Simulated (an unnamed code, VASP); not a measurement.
**SmS in two plane-wave programs**

Wanted: the spread between two codes on one cell, functional and k mesh.

Calculated with the unnamed code; plane waves, with VASP 6.6.1 beside it; zone-centre phonons at PBEsol with D3(BJ), DFT+U.

In doubt: a part-filled 4f shell, where there is one, can sit in one of many states, so energies may not be the lowest and differences between runs may mislead; derivatives with an open 4f shell can jump between states, which bears on forces and vibrations.

## (1) Starting point

The structure is cubic, space group Fm-3m (No. 225). The conventional cell has a = 5.785 Å, b = 5.785 Å, c = 5.785 Å, α = 90.00°, β = 90.00°, γ = 90.00°. Nearest to Sm lie 6 S at 2.89 Å. Nearest to S lie 6 Sm at 2.89 Å. Farther neighbours and most contacts between anions are not listed.

## (2) VASP: zone-centre phonons, PBEsol with D3(BJ), DFT+U

Second derivatives magnify differences that forces hide, and they need a tight electronic threshold.

Lines of VASP's logs that name or quote its potential files are left out.

INCAR

```
SYSTEM = SmS
PREC = Accurate
ENCUT = 450
EDIFF = 1E-08
NELM = 150
ISMEAR = 0
SIGMA = 0.05
LREAL = .FALSE.
ALGO = Normal
GGA = PS
IVDW = 12
NBANDS = 21
ISPIN = 2
MAGMOM = 5 0
LDAU = .TRUE.
LDAUTYPE = 2
LDAUL = 3 -1
LDAUU = 6 0
LDAUJ = 0 0
LDAUPRINT = 1
LASPH = .TRUE.
LMAXMIX = 6
AMIX = 0.2
BMIX = 1E-04
AMIX_MAG = 0.8
BMIX_MAG = 1E-04
LORBIT = 11
LWAVE = .FALSE.
LCHARG = .FALSE.
KPAR = 4
IBRION = 6
NFREE = 2
POTIM = 0.015
NSW = 1
ISIF = 2
```

POSCAR

```
SmS
1.0
    0.0000000000      2.8923744132      2.8923744132
    2.8923744132      0.0000000000      2.8923744132
    2.8923744132      2.8923744132      0.0000000000
Sm S
1 1
Direct
    0.5000000000      0.5000000000      0.5000000000
    0.0000000000      0.0000000000      0.0000000000
```

KPOINTS

```
Automatic mesh
0
Gamma
10 10 10
0 0 0
```

The projector-augmented-wave data sets are Sm and S (PBE family, release 64).

Launch:

```sh
mpirun -np 4 vasp_std
```

Numbers of over 12 decimals in the logs are rounded to 6 here.

Output:

```text
[banner, memory and clock lines left out]
running    4 mpi-ranks, on    1 nodes
 distrk:  each k-point on    1 cores,    4 groups
 distr:  one band on    1 cores,    1 groups

 POSCAR found type information on POSCAR SmS
 POSCAR found :  2 types and       2 ions
|                                                                             |
|               ----> ADVICE to this user running VASP <----                  |
|                                                                             |
|     You enforced a specific xc type in the INCAR file but a different       |
|     [... a line on the potential file left out ...]
|     I HOPE YOU KNOW WHAT YOU ARE DOING!                                     |
|                                                                             |

 LDA part: xc-table for (Slater+PW92), standard interpolation
 POSCAR, INCAR and KPOINTS ok, starting setup
 FFT: planning ... GRIDC
 FFT: planning ... GRID_SOFT
 FFT: planning ... GRID
 WAVECAR not read
 entering main loop
       N       E                     dE             d eps       ncg     rms          rms(c)
DAV:   1     0.131956115137E+03    0.13196E+03   -0.73140E+03  5315   0.351E+03
DAV:   2     0.902937085527E+01   -0.12293E+03   -0.11054E+03  5250   0.332E+02
DAV:   3    -0.767160518263E+01   -0.16701E+02   -0.16349E+02  6510   0.102E+02
DAV:   4    -0.984051165611E+01   -0.21689E+01   -0.21127E+01  7471   0.254E+01
DAV:   5    -0.994808283415E+01   -0.10757E+00   -0.10736E+00  6498   0.642E+00    0.321E+01
DAV:   6    -0.152310245619E+02   -0.52829E+01   -0.69015E+00  6568   0.360E+01    0.224E+01
DAV:   7    -0.153027607879E+02   -0.71736E-01   -0.17472E+00  5464   0.257E+01    0.149E+01
DAV:   8    -0.164959438667E+02   -0.11932E+01   -0.46036E+00  7306   0.207E+01    0.109E+01
DAV:   9    -0.169501088860E+02   -0.45417E+00   -0.11969E-01  6945   0.631E+00    0.725E+00
DAV:  10    -0.172176248263E+02   -0.26752E+00   -0.38071E-02  7094   0.315E+00    0.405E+00
DAV:  11    -0.172350875102E+02   -0.17463E-01   -0.54609E-02  6043   0.470E+00    0.200E+00
DAV:  12    -0.172575661129E+02   -0.22479E-01   -0.16117E-02  7103   0.220E+00    0.711E-01
DAV:  13    -0.172644189466E+02   -0.68528E-02   -0.48371E-03  6628   0.137E+00    0.436E-01
DAV:  14    -0.172657041861E+02   -0.12852E-02   -0.54066E-04  6976   0.452E-01    0.282E-01
[...]
DAV:  18    -0.172678737402E+02   -0.82495E-05   -0.34954E-06  7485   0.143E-02    0.325E-02
DAV:  19    -0.172678795362E+02   -0.57960E-05   -0.14985E-06  7062   0.218E-02    0.197E-02
DAV:  20    -0.172678803972E+02   -0.86107E-06   -0.48627E-07  7425   0.116E-02    0.657E-03
DAV:  21    -0.172678801757E+02    0.22148E-06   -0.93121E-08  6836   0.418E-03    0.539E-03
DAV:  22    -0.172678802892E+02   -0.11341E-06   -0.25311E-08  4654   0.291E-03    0.375E-03
DAV:  23    -0.172678803284E+02   -0.39199E-07   -0.10260E-08  3822   0.154E-03    0.175E-03
DAV:  24    -0.172678803622E+02   -0.33872E-07   -0.51401E-09  2947   0.108E-03    0.278E-04
DAV:  25    -0.172678803651E+02   -0.29108E-08   -0.14651E-09  2754   0.737E-04
   1 F= -.18041942E+02 E0= -.18041743E+02  d E =-.398529E-03  mag=     5.9941
[...]
2 F= -.18041480E+02 E0= -.18041279E+02  d E =-.401548E-03  mag=     5.9941
[...]
3 F= -.18041480E+02 E0= -.18041279E+02  d E =-.401556E-03  mag=     5.9941
[...]
4 F= -.18041483E+02 E0= -.18041282E+02  d E =-.401555E-03  mag=     5.9941
 Finite differences progress:
  Degree of freedom:   2/  2
  Displacement:        1/  2
  Total:               3/  4
 bond charge predicted
       N       E                     dE             d eps       ncg     rms          rms(c)
DAV:   1    -0.172626188312E+02    0.48014E-02   -0.61643E-01  8653   0.267E+00    0.254E-01
DAV:   2    -0.172676623993E+02   -0.50436E-02   -0.52596E-02 15057   0.189E+00    0.139E-01
DAV:   3    -0.172675493597E+02    0.11304E-03   -0.75686E-04 11750   0.134E-01    0.102E-01
DAV:   4    -0.172674166822E+02    0.13268E-03   -0.68488E-04 13461   0.147E-01    0.477E-02
DAV:   5    -0.172674223112E+02   -0.56290E-05   -0.12281E-04 12315   0.595E-02    0.375E-02
DAV:   6    -0.172674239061E+02   -0.15949E-05   -0.19355E-05 15819   0.298E-02    0.247E-02
DAV:   7    -0.172674199363E+02    0.39698E-05   -0.12572E-05 13643   0.229E-02    0.831E-03
DAV:   8    -0.172674202588E+02   -0.32249E-06   -0.29497E-06 12287   0.975E-03    0.568E-03
DAV:   9    -0.172674202563E+02    0.24061E-08   -0.40963E-07 15443   0.415E-03    0.388E-03
DAV:  10    -0.172674202671E+02   -0.10709E-07   -0.84546E-08 12180   0.179E-03    0.288E-03
DAV:  11    -0.172674202681E+02   -0.10727E-08   -0.62198E-09  7254   0.102E-03
   5 F= -.18041483E+02 E0= -.18041282E+02  d E =-.401559E-03  mag=     5.9941
 Finite differences progress:
  Degree of freedom:   2/  2
  Displacement:        2/  2
  Total:               4/  4
```

From OUTCAR (step 2):

```text
ion  position               nearest neighbor table
   1  0.500  0.500  0.500-   2 2.89   2 2.89   2 2.89   2 2.89   2 2.89   2 2.89
   2  0.000  0.000  0.000-   1 2.89   1 2.89   1 2.89   1 2.89   1 2.89   1 2.89

  LATTYP: Found a face centered cubic cell.
 ALAT       =     5.7847488264

 Subroutine GETGRP returns: Found 48 space group operations
 (whereof 48 operations were pure point group operations)

The static configuration has the point symmetry O_h .

 Found     47 irreducible k-points:

   k-points           NKPTS =     47   k-points in BZ     NKDIM =     47   number of bands    NBANDS=     21

   dimension x,y,z NGX =    28 NGY =   28 NGZ =   28
   dimension x,y,z NGXF=    56 NGYF=   56 NGZF=   56

   ENCUT  =  450.0 eV  33.07 Ry    5.75 a.u.   7.08  7.08  7.08*2*pi/ulx,y,z

   NELECT =      22.0000    total number of electrons

 k-points in reciprocal lattice and weights: Automatic mesh
   0.00000000  0.00000000  0.00000000       0.001
   0.10000000  0.00000000  0.00000000       0.008
   0.20000000  0.00000000  0.00000000       0.008
   0.30000000  0.00000000  0.00000000       0.008
   0.40000000  0.00000000  0.00000000       0.008
   0.50000000  0.00000000  0.00000000       0.004
   0.10000000  0.10000000  0.00000000       0.006
   0.20000000  0.10000000  0.00000000       0.024
   0.30000000  0.10000000  0.00000000       0.024
[...]
-0.30000000  0.40000000  0.20000000       0.024
  -0.30000000  0.50000000  0.20000000       0.012

 Edisp (eV)   -0.77406

atom =   1  type =  1  l = 3

 onsite density matrix

spin component  1

  0.9534  0.0000 -0.0106  0.0000  0.0000  0.0000 -0.0000
  0.0000  0.0004  0.0000  0.0000  0.0000 -0.0000  0.0000
 -0.0106  0.0000  0.9589  0.0000 -0.0000 -0.0000 -0.0000
  0.0000  0.0000  0.0000  0.9452 -0.0000  0.0000  0.0000
  0.0000  0.0000 -0.0000 -0.0000  0.9589  0.0000  0.0106
  0.0000 -0.0000 -0.0000  0.0000  0.0000  0.9671 -0.0000
 -0.0000  0.0000 -0.0000  0.0000  0.0106 -0.0000  0.9534

spin component  2

  0.0026 -0.0000  0.0012 -0.0000 -0.0000 -0.0000  0.0000
 -0.0000  0.0000 -0.0000 -0.0000 -0.0000 -0.0000  0.0000
  0.0012 -0.0000  0.0020 -0.0000 -0.0000  0.0000 -0.0000
 -0.0000 -0.0000 -0.0000  0.0036  0.0000 -0.0000  0.0000
 -0.0000 -0.0000 -0.0000  0.0000  0.0020  0.0000 -0.0012
 -0.0000 -0.0000  0.0000 -0.0000  0.0000  0.0010 -0.0000
  0.0000  0.0000 -0.0000  0.0000 -0.0012 -0.0000  0.0026

 occupancies and eigenvectors

  o =  0.0000  v =  0.0000  0.0000  0.0000  0.0000  0.0000  0.0000  0.0000  0.0000  1.0000 -0.0000  0.0000  0.0000 -0.0000 -0.0000      0.0000  0.0000  0.0000  0.0000  0.0000  0.0000  0.0000  0.0000  0.0000  0.0000  0.0000  0.0000  0.0000  0.0000
  o =  0.0004  v = -0.0000 -1.0000 -0.0000 -0.0000 -0.0000  0.0000 -0.0000  0.0000  0.0000  0.0000  0.0000  0.0000  0.0000  0.0000      0.0000  0.0000  0.0000  0.0000  0.0000  0.0000  0.0000  0.0000  0.0000  0.0000  0.0000  0.0000  0.0000  0.0000
  o =  0.0010  v =  0.0000  0.0000  0.0000  0.0000  0.0000  0.0000  0.0000  0.0000  0.0000 -0.0000  0.0000 -0.7906 -0.0000 -0.6124      0.0000  0.0000  0.0000  0.0000  0.0000  0.0000  0.0000  0.0000  0.0000  0.0000  0.0000  0.0000  0.0000  0.0000
[...]
7       1.8044      1.00000
      8       1.8044      1.00000
      9       3.4397      1.00000
     10       3.4398      1.00000
     11       3.4398      1.00000
     12       4.4546      0.00000
     13       4.4546      0.00000
     14       4.4548      0.00000
     15       5.8457      0.00000
     16       5.8469      0.00000
    ...

 k-point     2 :       0.1000    0.0000    0.0000
  band No.  band energies     occupation
    ...
     10       3.4190      1.00000
     11       3.4405      1.00000
     12       4.2254      0.97893
     13       4.2820      0.66675
     14       4.2828      0.65805
     15       5.9243      0.00000
     16       6.0669      0.00000
     17       6.0670      0.00000
     18       6.7957      0.00000
     19       7.3089      0.00000
    ...

 k-point     3 :       0.2000    0.0000    0.0000
  band No.  band energies     occupation
    ...
     10       3.3726      1.00000
     11       3.4419      1.00000
     12       3.9594      1.00000
     13       4.0345      1.00000
     14       4.0349      1.00000
     15       6.1009      0.00000
     16       6.6293      0.00000
     17       6.6293      0.00000
     18       7.9588      0.00000
     19       8.4013      0.00000
    ...

 k-point     4 :       0.3000    0.0000    0.0000
  band No.  band energies     occupation
    ...
     10       3.3272      1.00000
     11       3.4437      1.00000
     12       3.8079      1.00000
     13       3.8813      1.00000
     14       3.8814      1.00000
     15       6.5076      0.00000
     16       7.4502      0.00000
     17       7.4502      0.00000
     18       9.0222      0.00000
     19       9.3209      0.00000
    ...

 k-point     5 :       0.4000    0.0000    0.0000
  band No.  band energies     occupation
    ...
     10       3.2975      1.00000
     11       3.4453      1.00000
     12       3.7385      1.00000
     13       3.8073      1.00000
     14       3.8074      1.00000
     15       7.1843      0.00000
     16       8.3851      0.00000
     17       8.3853      0.00000
     18       9.0379      0.00000
     19       9.5218      0.00000
    ...

 k-point     6 :       0.5000    0.0000    0.0000
  band No.  band energies     occupation
    ...
     10       3.2872      1.00000
     11       3.4458      1.00000
     12       3.7194      1.00000
     13       3.7856      1.00000
     14       3.7857      1.00000
     15       7.8563      0.00000
     16       8.4506      0.00000
     17       8.9161      0.00000
     18       8.9162      0.00000
     19       9.5674      0.00000
    ...

 spin component 2
 k-point     1 :       0.0000    0.0000    0.0000
  band No.  band energies     occupation
    ...
      4     -11.9846      1.00000
      5      -8.8126      1.00000
      6       2.2920      1.00000
      7       2.2920      1.00000
      8       2.2921      1.00000
      9       6.4628      0.00000
     10       6.4634      0.00000
     11       6.4634      0.00000
     12       6.7369      0.00000
     13       7.6216      0.00000
    ...

 Edisp (eV)   -0.77406

  Total       0.00619    -0.00035    -0.00035     0.00000     0.00000     0.00000
  in kB       0.20491    -0.01167    -0.01167     0.00000     0.00000     0.00000
  external pressure =        0.06 kB  Pullay stress =        0.00 kB

  energy-cutoff  :      450.00
  volume of cell :       48.39
      direct lattice vectors                 reciprocal lattice vectors
     0.000000000  2.892374413  2.892374413    -0.172868353  0.172868353  0.172868353
     2.892374413  0.000000000  2.892374413     0.172868353 -0.172868353  0.172868353
     2.892374413  2.892374413  0.000000000     0.172868353  0.172868353 -0.172868353

 POSITION                                       TOTAL-FORCE (eV/Angst)
 -----------------------------------------------------------------------------------
      2.89237      2.89237      2.89237        -0.061345      0.000000      0.000000
     -0.01500      0.00000      0.00000         0.061345      0.000000      0.000000
 -----------------------------------------------------------------------------------
    total drift:                               -0.000120     -0.000000     -0.000000

  FREE ENERGIE OF THE ION-ELECTRON SYSTEM (eV)
  ---------------------------------------------------
  free  energy   TOTEN  =       -18.0414828575 eV

  energy  without entropy=      -18.0410812986  energy(sigma->0) =      -18.04128208

 Eigenvectors and eigenvalues of the dynamical matrix
 ----------------------------------------------------

   1 f  =    6.148779 THz    38.633919 2PiTHz  205.101198 cm-1    25.429296 meV
             X         Y         Z           dx          dy          dz
      2.892374  2.892374  2.892374     0.000000    0.419297   -0.000000
      0.000000  0.000000  0.000000     0.000000   -0.907849   -0.000000

   2 f  =    6.148779 THz    38.633919 2PiTHz  205.101198 cm-1    25.429296 meV
             X         Y         Z           dx          dy          dz
      2.892374  2.892374  2.892374     0.000000    0.000000   -0.419297
      0.000000  0.000000  0.000000     0.000000    0.000000    0.907849

   3 f  =    6.148779 THz    38.633919 2PiTHz  205.101198 cm-1    25.429296 meV
             X         Y         Z           dx          dy          dz
      2.892374  2.892374  2.892374     0.419297    0.000000    0.000000
      0.000000  0.000000  0.000000    -0.907849    0.000000    0.000000

   4 f/i=    0.000281 THz     0.001768 2PiTHz    0.009384 cm-1     0.001163 meV
             X         Y         Z           dx          dy          dz
      2.892374  2.892374  2.892374    -0.006118    0.067741    0.905297
      0.000000  0.000000  0.000000    -0.002826    0.031287    0.418119

   5 f/i=    0.000281 THz     0.001768 2PiTHz    0.009384 cm-1     0.001163 meV
             X         Y         Z           dx          dy          dz
      2.892374  2.892374  2.892374    -0.855557    0.302334   -0.028405
      0.000000  0.000000  0.000000    -0.395146    0.139635   -0.013119

   6 f/i=    0.000281 THz     0.001768 2PiTHz    0.009384 cm-1     0.001163 meV
             X         Y         Z           dx          dy          dz
      2.892374  2.892374  2.892374     0.303604    0.853344   -0.061801
      0.000000  0.000000  0.000000     0.140222    0.394124   -0.028543

 ELASTIC MODULI CONTR FROM IONIC RELAXATION (kBar)
 Direction    XX          YY          ZZ          XY          YZ          ZX
 --------------------------------------------------------------------------------
 XX           0.0000      0.0000      0.0000      0.0000      0.0000      0.0000
 YY           0.0000      0.0000      0.0000      0.0000      0.0000      0.0000
 ZZ           0.0000      0.0000      0.0000      0.0000      0.0000      0.0000
 XY           0.0000      0.0000      0.0000      0.0000      0.0000      0.0000
 YZ           0.0000      0.0000      0.0000      0.0000      0.0000      0.0000
 ZX           0.0000      0.0000      0.0000      0.0000      0.0000      0.0000
 --------------------------------------------------------------------------------

 total charge
# of ion       s       p       d       f       tot
--------------------------------------------------
    1        2.023   5.680   0.323   5.742  13.768
    2        1.315   2.443   0.000   0.000   3.758
--------------------------------------------------
tot          3.338   8.123   0.323   5.742  17.526

 magnetization (x)
# of ion       s       p       d       f       tot
--------------------------------------------------
    1       -0.017  -0.087   0.071   5.716   5.684
    2       -0.008  -0.070   0.000   0.000  -0.078
--------------------------------------------------
tot         -0.025  -0.157   0.071   5.716   5.606

[... 5 further parts left out ...]
```

The cell holds one magnetic atom, so no antiferromagnetic order fits into it. The last energy, forces, stress and levels in OUTCAR belong to the last displaced cell, not to the cell of POSCAR. DFT+U on an f shell has many metastable occupations, and no search among them was made.

(Part 1 of 2 ends here.)

[Lines on the potential files, build, host, timing and source positions are cut from VASP's logs without a mark.]

[Logs are printed without paths, hosts, clocks, repeated set-up lines and the standing remarks that a program may print on its own settings, such as how far it seeks lower states.]

[Hosts, paths, dates, database ids (printed as entryN), source tags and the programs' standing remarks are cut or masked in the printed files.]
